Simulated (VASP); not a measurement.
# BW2 (I4/mcm) in VASP: notebook

The runs below take BW2 through single point, with PBEsol.

All numbers are computed with VASP 6.6.1; they aren't measurements. Logs are shortened: lines on timing, memory, paths and dates and some standing lists are left out, and cuts for length are marked.

## (1) The cell of the first run

Symmetry: I4/mcm, No. 140, tetragonal system. The conventional cell has a = 5.423 Å, b = 5.423 Å, c = 4.655 Å, α = 90.00°, β = 90.00°, γ = 90.00°. B (site symmetry 422) has 8 W at 2.33 Å and 2 B at 2.33 Å within 3.1 Å. W (site symmetry m2m) has 4 B at 2.33 Å and 11 W at 2.60 to 2.97 Å within 3.1 Å.

## (2) Single point, PBEsol (11.41 Å³/atom)

INCAR

```
SYSTEM = BW2
PREC = Accurate
ENCUT = 520
EDIFF = 1E-7
ISMEAR = 0
SIGMA = 0.1
LREAL = .FALSE.
LASPH = .TRUE.
NELM = 80
ALGO = Fast
ISIF = 2
LWAVE = .FALSE.
LCHARG = .TRUE.
GGA = PS
LELF = .TRUE.
LVHAR = .TRUE.
NBANDS = 40
```

KPOINTS

```
regular mesh
0
G
  10 10 10
  0 0 0
```

POSCAR

```
BW2
1.0
   -2.7112550101      2.7112550101      2.3274749870
    2.7112550101     -2.7112550101      2.3274749870
    2.7112550101      2.7112550101     -2.3274749870
B W
2 4
Direct
    0.2500000000      0.2500000000      0.0000000000
    0.7500000000      0.7500000000      0.0000000000
    0.6695286058      0.1695286058      0.8390572115
    0.1695286058      0.3304713942      0.5000000000
    0.3304713942      0.8304713942      0.1609427885
    0.8304713942      0.6695286058      0.5000000000
```

Potentials or basis: VASP PAW PBE potentials, release 64 (B, W_sv).

Started as:

```sh
cat potpaw_PBE.64/B/POTCAR potpaw_PBE.64/W_sv/POTCAR > POTCAR
mpirun -np 1 vasp_std > vasp.out
```

OUTCAR:

```text
SYSTEM = BW2
   PREC = Accurate
   ENCUT = 520
   EDIFF = 1E-7
   ISMEAR = 0
   LREAL = .FALSE.
   LASPH = .TRUE.
   NELM = 80
   ISIF = 2
   GGA = PS

 ion  position               nearest neighbor table
   1  0.250  0.250  0.000-   5 2.33   3 2.33   4 2.33   4 2.33   6 2.33   6 2.33   5 2.33   3 2.33

   2  0.750  0.750  0.000-   5 2.33   3 2.33   6 2.33   6 2.33   4 2.33   4 2.33   3 2.33   5 2.33

   3  0.670  0.170  0.839-   1 2.33   2 2.33   1 2.33   2 2.33   5 2.60   5 2.63   5 2.63   6 2.85
                             4 2.85   4 2.85   6 2.85   6 2.97   4 2.97   4 2.97   6 2.97
   4  0.170  0.330  0.500-   1 2.33   1 2.33   2 2.33   2 2.33   6 2.60   6 2.63   6 2.63   3 2.85
                             5 2.85   5 2.85   3 2.85   3 2.97   5 2.97   3 2.97   5 2.97
   5  0.330  0.830  0.161-   1 2.33   2 2.33   1 2.33   2 2.33   3 2.60   3 2.63   3 2.63   6 2.85
                             4 2.85   6 2.85   4 2.85   4 2.97   6 2.97   6 2.97   4 2.97
   6  0.830  0.670  0.500-   2 2.33   2 2.33   1 2.33   1 2.33   4 2.60   4 2.63   4 2.63   5 2.85
                             3 2.85   3 2.85   5 2.85   5 2.97   3 2.97   3 2.97   5 2.97

  LATTYP: Found a body centered tetragonal cell.
 ALAT       =     5.4225100202
 C/A-ratio  =     0.8584493079

  Lattice vectors:

 A1 = (  -2.7112550101,   2.7112550101,   2.3274749870)
 A2 = (   2.7112550101,  -2.7112550101,   2.3274749870)
 A3 = (   2.7112550101,   2.7112550101,  -2.3274749870)

Analysis of symmetry for initial positions (statically):
=====================================================================
 Subroutine PRICEL returns:
 Original cell was already a primitive cell.

 Routine SETGRP: Setting up the symmetry group for a
 body centered tetragonal supercell.

 Subroutine GETGRP returns: Found 16 space group operations
 (whereof  8 operations were pure point group operations)
 out of a pool of 16 trial point group operations.

The static configuration has the point symmetry C_4h.
 The point group associated with its full space group is D_4h.

Analysis of symmetry for dynamics (positions and initial velocities):
=====================================================================
 Subroutine PRICEL returns:
 Original cell was already a primitive cell.

 Routine SETGRP: Setting up the symmetry group for a
 body centered tetragonal supercell.

 Subroutine GETGRP returns: Found 16 space group operations
 (whereof  8 operations were pure point group operations)
 out of a pool of 16 trial point group operations.

The dynamic configuration has the point symmetry C_4h.
 The point group associated with its full space group is D_4h.

[... 113 lines left out ...]
   ISYM   =      2    0-nonsym 1-usesym 2-fastsym
   POTIM  = 0.5000    time-step for ionic-motion
   TEBEG  =    0.0;   TEEND  =   0.0 temperature during run
   PSTRESS=    0.0 pullay stress
   NELECT =      62.0000    total number of electrons
   NUPDOWN=      -1.0000    fix difference up-down
   EMIN   =  10.00;   EMAX   =-10.00  energy-range for DOS
   EFERMI =   0.00;   METHOD = LEGACY
   ISMEAR =     0;   SIGMA  =   0.10  broadening in eV -4-tet -1-fermi 0-gaus
   EFERMI_NEDOS =   21; number of points for ismear=-14 and -15
   IALGO  =     68    algorithm
   IMIX   =      4    mixing-type and parameters
     AMIX     =   0.40;   BMIX     =  1.00
     AMIX_MAG =   1.60;   BMIX_MAG =  1.00
  volume/ion in A,a.u.               =      11.41        76.97
  Fermi-wavevector in a.u.,A,eV,Ry     =   1.584079  2.993475 34.141181  2.509306
  Thomas-Fermi vector in A             =   2.683752
   LORBIT       =      0    0 simple, 1 ext, 2 COOP (PROOUT), +10 PAW based schemes
   GGA     = PS    functional components
   LHFCALC =     F    Hartree Fock is set to
   AEXX    =    0.0000 exact exchange contribution
   IVDW    =     0    specifies the selected vdW correction
   LEPSILON=     F    determine dielectric tensor
   LRPA    =     F    only Hartree local field effects (RPA)
 non-spin polarized calculation
 RMM-DIIS sequential band-by-band and
 Gauss-broadening in eV      SIGMA  =   0.10
  energy-cutoff  :      520.00
  volume of cell :       68.44
 maximum number of plane-waves:      1866
 NGX is ok and might be reduce to    36
   NGX = 17   NGY = 17   NGZ = 17

 number of electron      62.0000002 magnetization

 Free energy of the ion-electron system (eV)
  ---------------------------------------------------
  ext. energy  EPLUGINS =         0.00000000
  ---------------------------------------------------
  free energy    TOTEN  =       -70.74833640 eV

  energy without entropy =      -70.73136786  energy(sigma->0) =      -70.73985213

 E-fermi :  12.3875     XC(G=0): -14.1717

 val. band max:       12.3821388353   @ k =  -0.1000   0.1000   0.1000
 cond. band min:      12.3886790500   @ k =  -0.1000   0.5000   0.1000
 fundamental gap:      0.0065402146
 Fermi energy:        12.3874849465

 k-point     1 :       0.0000    0.0000    0.0000
  band No.  band energies     occupation
      1     -61.6509      2.00000
      2     -61.5303      2.00000
      3     -61.4362      2.00000
      4     -61.4362      2.00000
      5     -26.3965      2.00000
      6     -26.3103      2.00000
[... 1021 lines left out ...]
     39      16.6403      0.00000
     40      17.2280      0.00000

 [... further k-points ...]

------------------------ aborting loop because EDIFF is reached ----------------------------------------

  FORCE on cell =-STRESS in cart. coord.  units (eV):
  Direction    XX          YY          ZZ          XY          YZ          ZX
  --------------------------------------------------------------------------------------
  -------------------------------------------------------------------------------------
  Total       10.9165569     10.9165569     10.9057918      0.0000000     -0.0000000      0.0000000
  in kB      255.5703784    255.5703784    255.3183537      0.0000000     -0.0000000      0.0000000
  external PRESSURE =     255.4863702 kB  Pullay stress =       0.0000000 kB

 VOLUME and BASIS-vectors are now :
 -----------------------------------------------------------------------------
  energy-cutoff  :      520.00
  volume of cell :       68.44
      direct lattice vectors                 reciprocal lattice vectors
    -2.711255010  2.711255010  2.327474987     0.000000000  0.184416441  0.214825080
     2.711255010 -2.711255010  2.327474987     0.184416441  0.000000000  0.214825080
     2.711255010  2.711255010 -2.327474987     0.184416441  0.184416441  0.000000000

 POSITION                                       TOTAL-FORCE (eV/Angst)
 -----------------------------------------------------------------------------------
      0.00000      0.00000      1.16374         0.000000      0.000000     -0.000000
      0.00000      0.00000      3.49121         0.000000      0.000000     -0.000000
      0.91927      3.63053      0.00000         0.002655      0.002655     -0.000000
      1.79198      0.91927      0.00000        -0.002655      0.002655      0.000000
      1.79198     -0.91927      2.32747        -0.002655     -0.002655      0.000000
      0.91927      1.79198      2.32747         0.002655     -0.002655     -0.000000
 -----------------------------------------------------------------------------------
    total drift:                                0.000000     -0.000000     -0.000000

  FREE ENERGIE OF THE ION-ELECTRON SYSTEM (eV)
  ---------------------------------------------------
  free  energy   TOTEN  =       -70.7483364042 eV

  energy  without entropy=      -70.7313678558  energy(sigma->0) =      -70.73985213
```

OSZICAR:

```text
N       E                     dE             d eps       ncg     rms          rms(c)
DAV:   1     0.771816390067E+03    0.77182E+03   -0.35222E+04  8160   0.182E+03
DAV:   2    -0.286011013434E+02   -0.80042E+03   -0.77497E+03  8336   0.575E+02
DAV:   3    -0.747502713997E+02   -0.46149E+02   -0.43847E+02  9904   0.130E+02
DAV:   4    -0.758493485134E+02   -0.10991E+01   -0.10851E+01  9720   0.185E+01
DAV:   5    -0.758671254356E+02   -0.17777E-01   -0.17768E-01  9424   0.239E+00    0.589E+01
RMM:   6    -0.710490941558E+02    0.48180E+01   -0.12604E+01  9542   0.156E+01    0.235E+01
RMM:   7    -0.707899728642E+02    0.25912E+00   -0.40996E+00 10141   0.820E+00    0.364E+00
RMM:   8    -0.707496816641E+02    0.40291E-01   -0.37764E-01 10727   0.264E+00    0.996E-01
RMM:   9    -0.707477474675E+02    0.19342E-02   -0.64560E-02 11107   0.113E+00    0.367E-01
RMM:  10    -0.707482917528E+02   -0.54429E-03   -0.18759E-02 11005   0.518E-01    0.178E-01
RMM:  11    -0.707482968638E+02   -0.51109E-05   -0.22416E-03 10900   0.235E-01    0.352E-02
RMM:  12    -0.707483312148E+02   -0.34351E-04   -0.45995E-04 11058   0.104E-01    0.109E-02
RMM:  13    -0.707483363699E+02   -0.51551E-05   -0.67139E-05 12069   0.420E-02    0.105E-02
RMM:  14    -0.707483364592E+02   -0.89287E-07   -0.89309E-06 10475   0.183E-02    0.116E-03
RMM:  15    -0.707483363775E+02    0.81640E-07   -0.18587E-06 11000   0.882E-03    0.629E-04
RMM:  16    -0.707483364042E+02   -0.26651E-07   -0.29320E-07  6877   0.325E-03
   1 F= -.70748336E+02 E0= -.70739852E+02  d E =-.169685E-01
```

It took 8 min on 1 thread of Intel Xeon 8259CL, shared host; peak memory 0.35 GiB.

What came out:

* Free energy: -70.7483 eV
* Pressure: 25.5 GPa
* Largest force: 0.004 eV/Å
* Band gap on the k mesh: zero (bands 31 and 32 overlap by 1.09 eV)

Forces in eV/Å, atoms in the order of the input:
```
B    0.000  0.000  0.000
B    0.000  0.000  0.000
W    0.003  0.003  0.000
W   -0.003  0.003  0.000
W   -0.003 -0.003  0.000
W    0.003 -0.003  0.000
```

Caveat: the cell stands under pressure; the PAW data sets were made with another functional, which shifts forces and pressure a little; spin-orbit coupling is left out, which moves the levels of the heavy elements.

## (3) Single point, PBEsol (11.77 Å³/atom)

This run uses another cell than the first one, of 11.77 Å³/atom.

INCAR

```
PREC = Accurate ; ENCUT = 520
EDIFF = 1E-6 ; ISMEAR = 0
SIGMA = 0.1 ; LREAL = F
LASPH = T ; NELM = 100
ALGO = Fast ; ISIF = 2
LWAVE = F ; LCHARG = T
GGA = PS ; LELF = T
LVHAR = T ; NBANDS = 40
```

KPOINTS

```
regular mesh
0
Gamma
  10 10 10
```

POSCAR

```
BW2
1.0
   -2.7400190693      2.7400190693      2.3515946719
    2.7400190693     -2.7400190693      2.3515946719
    2.7400190693      2.7400190693     -2.3515946719
B W
2 4
Direct
    0.2500000000      0.2500000000      0.0000000000
    0.7500000000      0.7500000000      0.0000000000
    0.6697212380      0.1697212380      0.8394424761
    0.1697212380      0.3302787620      0.5000000000
    0.3302787620      0.8302787620      0.1605575239
    0.8302787620      0.6697212380      0.5000000000
```

Potentials or basis: VASP PAW PBE potentials, release 64 (B, W_sv).

Started as:

```sh
cat potpaw_PBE.64/B/POTCAR potpaw_PBE.64/W_sv/POTCAR > POTCAR
mpirun -np 1 vasp_std > vasp.out
```

Run time: 8.4 min. Hardware: 1 thread of Intel Xeon 8259CL, shared host; peak memory 0.36 GiB.

The run converged. Its results:

```yaml
Free_energy: -71.0047 eV
Pressure: 12.2 GPa
Band_gap_on_the_k_mesh: zero (bands 31 and 32 overlap by 0.99 eV)
```

Levels at points of the mesh, in eV from the Fermi level:
```tsv
k point	band 28	band 29	band 30	band 31	band 32	band 33	band 34	band 35
(0.00, 0.00, 0.00)	-2.81	-1.65	-1.22	0.01	0.84	0.84	1.48	2.54
(0.50, 0.00, 0.00)	-3.04	-1.73	-1.73	0.29	0.29	2.04	2.04	2.67
(0.50, 0.50, 0.00)	-2.28	-1.37	-0.62	-0.50	0.35	0.42	0.69	2.95
(0.50, 0.50, 0.50)	-1.99	-1.99	-1.91	-1.17	-0.02	-0.02	0.22	1.40
```

Caveat: the cell stands under pressure; the PAW data sets were made with another functional, which shifts forces and pressure a little; spin-orbit coupling is left out, which moves the levels of the heavy elements.

## (4) Single point, PBEsol

This run uses another cell than the first one, of 12.13 Å³/atom.

INCAR

```
SYSTEM = BW2
ALGO = Fast
EDIFF = 1E-6
ENCUT = 520
GGA = PS
ISIF = 2
ISMEAR = 0
LASPH = .True.
LCHARG = .True.
LELF = .True.
LREAL = .False.
LVHAR = .True.
LWAVE = .False.
NBANDS = 40
NELM = 100
PREC = Accurate
SIGMA = 0.1
```

KPOINTS

```
k-points
0
Gamma
  10 10 10
  0 0 0
```

POSCAR

```
BW2
1.0
   -2.7681225242      2.7681225242      2.3753482223
    2.7681225242     -2.7681225242      2.3753482223
    2.7681225242      2.7681225242     -2.3753482223
B W
2 4
Direct
    0.2500000000      0.2500000000      0.0000000000
    0.7500000000      0.7500000000      0.0000000000
    0.6699262551      0.1699262551      0.8398525102
    0.1699262551      0.3300737449      0.5000000000
    0.3300737449      0.8300737449      0.1601474898
    0.8300737449      0.6699262551      0.5000000000
```

Potentials or basis: VASP PAW PBE potentials, release 64 (B, W_sv).

Started as:

```sh
cat potpaw_PBE.64/B/POTCAR potpaw_PBE.64/W_sv/POTCAR > POTCAR
mpirun -np 1 vasp_std > vasp.out
```

OUTCAR:

```text
SYSTEM = BW2
   EDIFF = 1E-6
   ENCUT = 520
   GGA = PS
   ISIF = 2
   ISMEAR = 0
   LASPH = .True.
   LREAL = .False.
   NELM = 100
   PREC = Accurate

 ion  position               nearest neighbor table
   1  0.250  0.250  0.000-   5 2.37   3 2.37   4 2.37   4 2.37   6 2.37   6 2.37   5 2.37   3 2.37

   2  0.750  0.750  0.000-   5 2.37   3 2.37   6 2.37   6 2.37   4 2.37   4 2.37   3 2.37   5 2.37

   3  0.670  0.170  0.840-   1 2.37   2 2.37   1 2.37   2 2.37   5 2.66   5 2.69   5 2.69   6 2.91
                             4 2.91   4 2.91   6 2.91   6 3.03   4 3.03   4 3.03   6 3.03
   4  0.170  0.330  0.500-   2 2.37   1 2.37   1 2.37   2 2.37   6 2.66   6 2.69   6 2.69   3 2.91
                             5 2.91   5 2.91   3 2.91   3 3.03   5 3.03   3 3.03   5 3.03
   5  0.330  0.830  0.160-   1 2.37   2 2.37   1 2.37   2 2.37   3 2.66   3 2.69   3 2.69   6 2.91
                             4 2.91   6 2.91   4 2.91   4 3.03   6 3.03   6 3.03   4 3.03
   6  0.830  0.670  0.500-   1 2.37   2 2.37   2 2.37   1 2.37   4 2.66   4 2.69   4 2.69   5 2.91
                             3 2.91   3 2.91   5 2.91   5 3.03   3 3.03   3 3.03   5 3.03

  LATTYP: Found a body centered tetragonal cell.
 ALAT       =     5.5362450484
 C/A-ratio  =     0.8581080503

  Lattice vectors:

[... 196 lines left out ...]

 k-point     1 :       0.0000    0.0000    0.0000
  band No.  band energies     occupation
      1     -62.6319      2.00000
      2     -62.5419      2.00000
      3     -62.4681      2.00000
      4     -62.4681      2.00000
      5     -27.2250      2.00000
      6     -27.1873      2.00000
[... 1021 lines left out ...]
     39      15.4267      0.00000
     40      16.0340      0.00000

 [... further k-points ...]

------------------------ aborting loop because EDIFF is reached ----------------------------------------

  FORCE on cell =-STRESS in cart. coord.  units (eV):
  Direction    XX          YY          ZZ          XY          YZ          ZX
  --------------------------------------------------------------------------------------
  -------------------------------------------------------------------------------------
  Total        0.3282810      0.3282810      0.3199571      0.0000000     -0.0000000     -0.0000000
  in kB        7.2243449      7.2243449      7.0411627      0.0000000     -0.0000000     -0.0000000
  external PRESSURE =       7.1632841 kB  Pullay stress =       0.0000000 kB

 VOLUME and BASIS-vectors are now :
 -----------------------------------------------------------------------------
  energy-cutoff  :      520.00
  volume of cell :       72.80
      direct lattice vectors                 reciprocal lattice vectors
    -2.768122524  2.768122524  2.375348222     0.000000000  0.180627843  0.210495453
     2.768122524 -2.768122524  2.375348222     0.180627843  0.000000000  0.210495453
     2.768122524  2.768122524 -2.375348222     0.180627843  0.180627843  0.000000000

 POSITION                                       TOTAL-FORCE (eV/Angst)
 -----------------------------------------------------------------------------------
      0.00000      0.00000      1.18767         0.000000      0.000000     -0.000000
      0.00000      0.00000      3.56302        -0.000000     -0.000000     -0.000000
      0.94075      3.70888      0.00000        -0.000052     -0.000052     -0.000000
      1.82737      0.94075      0.00000         0.000052     -0.000052     -0.000000
      1.82737     -0.94075      2.37535         0.000052      0.000052      0.000000
      0.94075      1.82737      2.37535        -0.000052      0.000052     -0.000000
 -----------------------------------------------------------------------------------
    total drift:                               -0.000000      0.000000      0.000000

  FREE ENERGIE OF THE ION-ELECTRON SYSTEM (eV)
  ---------------------------------------------------
  free  energy   TOTEN  =       -71.0920672851 eV

  energy  without entropy=      -71.0741398048  energy(sigma->0) =      -71.08310354
```

stdout:

```text
POSCAR found type information on POSCAR B W
 POSCAR found :  2 types and       6 ions
 scaLAPACK will be used
 -----------------------------------------------------------------------------
|                                                                             |
|                                                                             |
|     You enforced a specific xc type in the INCAR file but a different       |
|     I HOPE YOU KNOW WHAT YOU ARE DOING!                                     |
|                                                                             |
 -----------------------------------------------------------------------------

 LDA part: xc-table for (Slater+PW92), standard interpolation
 POSCAR, INCAR and KPOINTS ok, starting setup
 FFT: planning ... GRIDC
 FFT: planning ... GRID_SOFT
 FFT: planning ... GRID
 WAVECAR not read
 entering main loop
```

It took 7.1 min on 1 thread of Intel Xeon 8259CL, shared host; peak memory 0.36 GiB.

What came out:

```yaml
Free_energy: -71.0921 eV
Pressure: 0.7 GPa
Band_gap_on_the_k_mesh: zero (bands 31 and 32 overlap by 0.93 eV)
```

Caveat: the PAW data sets were made with another functional, which shifts forces and pressure a little; spin-orbit coupling is left out, which moves the levels of the heavy elements.

(Continued in part 2 of 2.)
